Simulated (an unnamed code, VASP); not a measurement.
# TaC: VASP beside the unnamed code, part 2 of 2

One calculation is typed for both programs; each brings its own data sets. How far apart do they land? The cell is taken from a series of runs on this material, whose earlier steps may have relaxed, scaled, displaced or heated it; both programs get it as it stands.

VASP 6.6.1 and the unnamed code.

So far: The starting structure; VASP: zone-centre phonons, LDA, pair 1; the unnamed code: zone-centre phonons, LDA, pair 1; Differences.

## 5. The unnamed code: zone-centre phonons, LDA, pair 2

Level of this step: the unnamed code beside VASP: Kohn-Sham DFT, plane waves, LDA (unnamed code).

Second derivatives magnify differences that forces hide, and they need a tight electronic threshold. The cell compared in this pair holds 21.07 Å³, against 20.64 Å³ for the pair before.

The cell is taken from a series of runs on this material, whose earlier steps may have relaxed, scaled, displaced or heated it; both programs get it as it stands.

File input.yaml:

```yaml
crystal:
  lattice:
    - [0.0, 2.192072633, 2.192072633]
    - [2.192072633, 0.0, 2.192072633]
    - [2.192072633, 2.192072633, 0.0]
  atoms:
    - { symbol: C, position: [0.5, 0.5, 0.5] }
    - { symbol: Ta, position: [0.0, 0.0, 0.0] }
kpoints:
  mp_grid: { grid: [16, 16, 16] }
hamiltonian:
  xc: lda
  pseudopotentials: { kind: paw, paw: { folder: soft_1 }, xc_functional: pbe }
scf:
  occupations: { method: methfessel_paxton, width: 0.2 }
output:
  eigenvalues: true
phonons:
  method: dfpt
```

The run is started by

```
> dft run input.yaml --threads 4 --pin off --max-ram 10240MiB --backend cpu --events-out ev --progress --plain --runs-dir out
```

Numbers of over 12 decimals in the logs are rounded to 6 here.

What it wrote:

```text
[...]
Crystal: 2 atoms, lattice volume = 21.067 Å³
Basis set: ecut = 420 eV, 411 PW (Γ), exchange–correlation on 48×48×48 points (8 copies of the dense FFT grid, shifted against one another)
Bands: 13, of which v1, the nominal top of the filled ones, is band 9 counted from 1 (8 counted from 0)
Symmetry: 48 space group operations
k-points: 349 of 4096 (irreducible under 8 space group operations, time reversal used)
[...]
k-point 2: bands = [... 5 lower, 17.5278, 18.0347, 18.0347, 19.8725, 19.8725, 20.9345, 23.5996, 23.5996, ... 4 higher]
  k-point 348: bands = [... 5 lower, 15.1322, 15.5464, 15.5464, 22.3041, 22.3041, 24.9963, 25.9525, 27.5946, ... 4 higher]
[...]
ASR residual: 1.439e-4 → 0.000e0 eV/Å²; symmetrization residual: 8.048e-7 eV/Å²
  ASR residual per site (eV/Å²): 1.44e-4 6.70e-5
  Γ frequencies (cm⁻¹): 0.00 0.00 0.00 596.64 596.64 596.64
[...]
[key lines of the parts left out:]
SCF converged after 8 iterations
Free energy (F): -9927.723809 eV
Fermi energy:    20.567917 eV
```

Run time: 6.9 s. Hardware: 4 threads of AMD EPYC 7B13 (Zen 3), shared host; peak memory 0.64 GiB.

## 6. VASP: zone-centre phonons, LDA, pair 2

The same cell, functional (in two slightly different forms), mesh and smearing now go to VASP, with its own data sets.

File INCAR:

```
SYSTEM = TaC
PREC = Accurate
ENCUT = 600
EDIFF = 1E-08
NELM = 120
ISMEAR = 1
SIGMA = 0.2
LREAL = .FALSE.
ALGO = Normal
GGA = CA
NBANDS = 13
LASPH = .TRUE.
LORBIT = 11
LWAVE = .FALSE.
LCHARG = .FALSE.
ISIF = 2
IBRION = 8
GGA_COMPAT = .FALSE.
KPAR = 2
```

File POSCAR:

```
TaC
1.0
    0.0000000000      2.1920726330      2.1920726330
    2.1920726330      0.0000000000      2.1920726330
    2.1920726330      2.1920726330      0.0000000000
C Ta
1 1
Direct
    0.5000000000      0.5000000000      0.5000000000
    0.0000000000      0.0000000000      0.0000000000
```

File KPOINTS:

```
Automatic mesh
0
Gamma
16 16 16
0 0 0
```

Potentials, in the order of the species: C and Ta_pv (LDA family, release 64).

The run is started by

```
> mpirun -np 2 vasp_std
```

What it wrote:

```text
[... set-up lines as in an earlier step ...]
 entering main loop
       N       E                     dE             d eps       ncg     rms          rms(c)
DAV:   1     0.857345054575E+02    0.85735E+02   -0.87233E+03  3770   0.127E+03
DAV:   2    -0.248746596759E+02   -0.11061E+03   -0.10546E+03  4485   0.318E+02
DAV:   3    -0.277498084146E+02   -0.28751E+01   -0.28467E+01  4621   0.460E+01
DAV:   4    -0.277706505154E+02   -0.20842E-01   -0.20836E-01  4125   0.419E+00
[...]
DAV:  13    -0.242783014237E+02    0.18793E-06   -0.20662E-07  4680   0.407E-03    0.385E-03
DAV:  14    -0.242783013600E+02    0.63748E-07   -0.17219E-07  4460   0.282E-03    0.268E-04
DAV:  15    -0.242783013604E+02   -0.43156E-09   -0.43201E-09  2343   0.572E-04
   1 F= -.24278301E+02 E0= -.24279106E+02  d E =0.241437E-02
 Linear response reoptimize wavefunctions to high precision
DAV:   1    -0.242783013605E+02   -0.11323E-09   -0.53209E-10  2895   0.183E-04
DAV:   2    -0.242783013605E+02   -0.31832E-10   -0.64663E-11  2090   0.656E-05
 Linear response DOF=           2
 Linear response progress:
[...]
RMM:  11    -0.121462769253E+00   -0.50510E-07   -0.71237E-09 17504   0.298E-05    0.213E-06
RMM:  12    -0.121462793520E+00   -0.24267E-07    0.12733E-09 17092   0.126E-05    0.776E-07
RMM:  13    -0.121462794978E+00   -0.14578E-08   -0.90315E-10 11907   0.508E-06    0.332E-07
 first order change of Fermi-energy   0.14168E-03
 force on displaced ion       1 direction 1 : -14.851   0.000   0.000
 Linear response progress:
  Degree of freedom:   2/  2
       N       E                     dE             d eps       ncg     rms          rms(c)
RMM:   1    -0.138583810853E+00   -0.13858E+00    0.10809E+01  9409   0.258E+01
RMM:   2    -0.167929602531E+00   -0.29346E-01   -0.28719E-02 14399   0.159E+00    0.121E-01
RMM:   3    -0.166944990241E+00    0.98461E-03   -0.13765E-03 16460   0.258E-01    0.591E-02
RMM:   4    -0.166243095931E+00    0.70189E-03   -0.22551E-04 17590   0.110E-01    0.211E-02
[...]
RMM:  14    -0.166030418426E+00   -0.19251E-07    0.20079E-08 14934   0.377E-05    0.365E-06
RMM:  15    -0.166030445091E+00   -0.26664E-07    0.11125E-08 16297   0.265E-05    0.234E-06
RMM:  16    -0.166030451527E+00   -0.64363E-08    0.71584E-09 13206   0.170E-05    0.223E-06
 first order change of Fermi-energy   0.21332E-03
 force on displaced ion       2 direction 1 : -14.854   0.000   0.000
 Linear response finished
```

Hardware: 2 MPI ranks of Intel Xeon Platinum 8375C at 2.90GHz (Ice Lake), shared host.

OUTCAR, selected parts (step 6):

```text
  Total        1.2421494      1.2421494      1.2421494      0.0000000      0.0000000      0.0000000
  in kB       94.4690589     94.4690589     94.4690589      0.0000000      0.0000000      0.0000000
  external PRESSURE =      94.4690589 kB  Pullay stress =       0.0000000 kB

 POSITION                                       TOTAL-FORCE (eV/Angst)
 -----------------------------------------------------------------------------------
      2.19207      2.19207      2.19207         0.000000     -0.000000      0.000000
      0.00000      0.00000      0.00000        -0.000000      0.000000     -0.000000
 -----------------------------------------------------------------------------------
    total drift:                                0.000000      0.000000      0.000000

[... 1 part as in an earlier step ...]

[... 1 further part left out ...]
```

## 7. Side by side

What differs besides the data sets and the points named for the pairs above, as far as they apply: the data sets hold 17 valence electrons in the unnamed code (on its PAW soft_1 files) and 15 in VASP. Total energies have different zeros and are not compared.

Compared:

| quantity | unnamed code | VASP | difference |
| --- | --- | --- | --- |
| optical mode 1 to 3 (cm⁻¹) | 596.6 | 598.8 | -0.36 % |

Modes are paired by rising frequency, not by their patterns, so a pair may set unlike modes beside each other; they are those without the splitting of longitudinal modes.

## 8. The unnamed code: zone-centre phonons, LDA, pair 3

Second derivatives magnify differences that forces hide, and they need a tight electronic threshold. The cell compared in this pair holds 21.28 Å³, against 21.07 Å³ for the pair before.

The cell is taken from a series of runs on this material, whose earlier steps may have relaxed, scaled, displaced or heated it; both programs get it as it stands.

input.yaml, the sections that differ from step 5:

```yaml
crystal:
  lattice:
    - [0.0, 2.1995034445, 2.1995034445]
    - [2.1995034445, 0.0, 2.1995034445]
    - [2.1995034445, 2.1995034445, 0.0]
  atoms:
    - { symbol: C, position: [0.5, 0.5, 0.5] }
    - { symbol: Ta, position: [0.0, 0.0, 0.0] }
# kpoints, hamiltonian, scf, output, phonons: as in step 5
```

The run is started by

```
> dft run input.yaml --threads 4 --pin off --max-ram 10240MiB --backend cpu --events-out ev --progress --plain --runs-dir out
```

What it wrote:

```text
[...]
Crystal: 2 atoms, lattice volume = 21.282 Å³
Basis set: ecut = 420 eV, 411 PW (Γ), exchange–correlation on 48×48×48 points (8 copies of the dense FFT grid, shifted against one another)
Bands: 13, of which v1, the nominal top of the filled ones, is band 9 counted from 1 (8 counted from 0)
Symmetry: 48 space group operations
k-points: 349 of 4096 (irreducible under 8 space group operations, time reversal used)
[...]
k-point 2: bands = [... 5 lower, 17.3303, 17.8352, 17.8352, 19.6569, 19.6569, 20.7050, 23.3388, 23.3388, ... 4 higher]
  k-point 348: bands = [... 5 lower, 14.9508, 15.3475, 15.3475, 22.0585, 22.0585, 24.7022, 25.6384, 27.2495, ... 4 higher]
[...]
ASR residual: 1.367e-4 → 0.000e0 eV/Å²; symmetrization residual: 7.690e-7 eV/Å²
  ASR residual per site (eV/Å²): 1.37e-4 6.26e-5
  Γ frequencies (cm⁻¹): 0.00 0.00 0.00 585.41 585.41 585.41
[...]
[key lines of the parts left out:]
SCF converged after 8 iterations
Free energy (F): -9927.731314 eV
Fermi energy:    20.343860 eV
```

Elapsed: 7 s, on 4 threads of AMD EPYC 7B13 (Zen 3), shared host; peak memory 0.64 GiB.

## 9. VASP: zone-centre phonons, LDA, pair 3

The same cell, functional (in two slightly different forms), mesh and smearing now go to VASP, with its own data sets.

INCAR is that of step 6.

File POSCAR:

```
TaC
1.0
    0.0000000000      2.1995034445      2.1995034445
    2.1995034445      0.0000000000      2.1995034445
    2.1995034445      2.1995034445      0.0000000000
C Ta
1 1
Direct
    0.5000000000      0.5000000000      0.5000000000
    0.0000000000      0.0000000000      0.0000000000
```

KPOINTS is that of step 6.

The run is started by

```
> mpirun -np 2 vasp_std
```

What it wrote:

```text
[... set-up lines as in an earlier step ...]
 entering main loop
       N       E                     dE             d eps       ncg     rms          rms(c)
DAV:   1     0.866600736363E+02    0.86660E+02   -0.87175E+03  3770   0.127E+03
DAV:   2    -0.247890564597E+02   -0.11145E+03   -0.10666E+03  4480   0.320E+02
DAV:   3    -0.277583452523E+02   -0.29693E+01   -0.29420E+01  4680   0.465E+01
DAV:   4    -0.277805940423E+02   -0.22249E-01   -0.22242E-01  4095   0.433E+00
[...]
DAV:  13    -0.242885469573E+02    0.14299E-06   -0.16115E-07  4736   0.370E-03    0.389E-03
DAV:  14    -0.242885468849E+02    0.72419E-07   -0.18637E-07  4435   0.289E-03    0.324E-04
DAV:  15    -0.242885468837E+02    0.11919E-08   -0.52927E-09  2389   0.618E-04
   1 F= -.24288547E+02 E0= -.24289381E+02  d E =0.250138E-02
 Linear response reoptimize wavefunctions to high precision
DAV:   1    -0.242885468838E+02   -0.97089E-10   -0.69301E-10  2945   0.212E-04
 Linear response DOF=           2
 Linear response progress:
  Degree of freedom:   1/  2
[...]
RMM:  11    -0.121211401561E+00   -0.48340E-07   -0.58508E-09 17508   0.303E-05    0.226E-06
RMM:  12    -0.121211428759E+00   -0.27198E-07    0.18272E-10 17186   0.131E-05    0.759E-07
RMM:  13    -0.121211430377E+00   -0.16188E-08   -0.67972E-10 12937   0.560E-06    0.333E-07
 first order change of Fermi-energy   0.13314E-03
 force on displaced ion       1 direction 1 : -14.299   0.000   0.000
 Linear response progress:
  Degree of freedom:   2/  2
       N       E                     dE             d eps       ncg     rms          rms(c)
RMM:   1    -0.139059261735E+00   -0.13906E+00    0.10820E+01  9403   0.259E+01
RMM:   2    -0.168327333298E+00   -0.29268E-01   -0.28959E-02 14407   0.159E+00    0.121E-01
RMM:   3    -0.167340337377E+00    0.98700E-03   -0.13713E-03 16465   0.257E-01    0.588E-02
RMM:   4    -0.166638684537E+00    0.70165E-03   -0.22567E-04 17592   0.110E-01    0.211E-02
[...]
RMM:  14    -0.166424485462E+00   -0.18344E-07   -0.32860E-08 15732   0.388E-05    0.353E-06
RMM:  15    -0.166424509716E+00   -0.24254E-07   -0.21394E-08 16507   0.271E-05    0.242E-06
RMM:  16    -0.166424515242E+00   -0.55257E-08   -0.13557E-08 13540   0.174E-05    0.239E-06
 first order change of Fermi-energy   0.23195E-03
 force on displaced ion       2 direction 1 : -14.297   0.000   0.000
 Linear response finished
```

Parts of OUTCAR (step 9):

```text
  Total        0.7289835      0.7289835      0.7289835      0.0000000      0.0000000     -0.0000000
  in kB       54.8812972     54.8812972     54.8812972      0.0000000      0.0000000     -0.0000000
  external PRESSURE =      54.8812972 kB  Pullay stress =       0.0000000 kB

 POSITION                                       TOTAL-FORCE (eV/Angst)
 -----------------------------------------------------------------------------------
      2.19950      2.19950      2.19950        -0.000000     -0.000000     -0.000000
      0.00000      0.00000      0.00000         0.000000      0.000000      0.000000
 -----------------------------------------------------------------------------------
    total drift:                                0.000000      0.000000      0.000000

[... 1 part as in an earlier step ...]

[... 1 further part left out ...]
```

## 10. Side by side

What differs besides the data sets and the points named for the pairs above, as far as they apply: the data sets hold 17 valence electrons in the unnamed code (on its PAW soft_1 files) and 15 in VASP. Total energies have different zeros and are not compared.

Compared:

| quantity | unnamed code | VASP | difference |
| --- | --- | --- | --- |
| optical mode 1 to 3 (cm⁻¹) | 585.4 | 587.6 | -0.37 % |

Modes are paired by rising frequency, not by their patterns, so a pair may set unlike modes beside each other; they are those without the splitting of longitudinal modes.

## 11. Results

```yaml
r_m_s_difference_of_the_optical_zone_centre_modes_each_program_s_sorted_by_frequency_zone_centre_phonons_lda_pair_1: 2.2 cm⁻¹
r_m_s_difference_of_the_optical_zone_centre_modes_each_program_s_sorted_by_frequency_zone_centre_phonons_lda_pair_2: 2.1 cm⁻¹
r_m_s_difference_of_the_optical_zone_centre_modes_each_program_s_sorted_by_frequency_zone_centre_phonons_lda_pair_3: 2.1 cm⁻¹
```

In words: The r.m.s. difference of the optical zone-centre modes, each program's sorted by frequency is 2.2 cm⁻¹ (zone-centre phonons, LDA, pair 1). The data sets hold unlike numbers of valence electrons (17 in the unnamed code and 15 in VASP), so part of the differences may come from the potentials. Such differences can come from data sets, numerical settings and the points named under the comparisons, not from the functional's error against experiment.

[Lines on the potential files, build, host, timing and source positions are cut from VASP's logs without a mark.]

[Logs are printed without paths, hosts, clocks, repeated set-up lines and the standing remarks that a program may print on its own settings, such as how far it seeks lower states.]

[Hosts, paths, dates, database ids (printed as entryN), source tags and the programs' standing remarks are cut or masked in the printed files.]

[VASP runs that did not converge can be left out without a line of their own.]
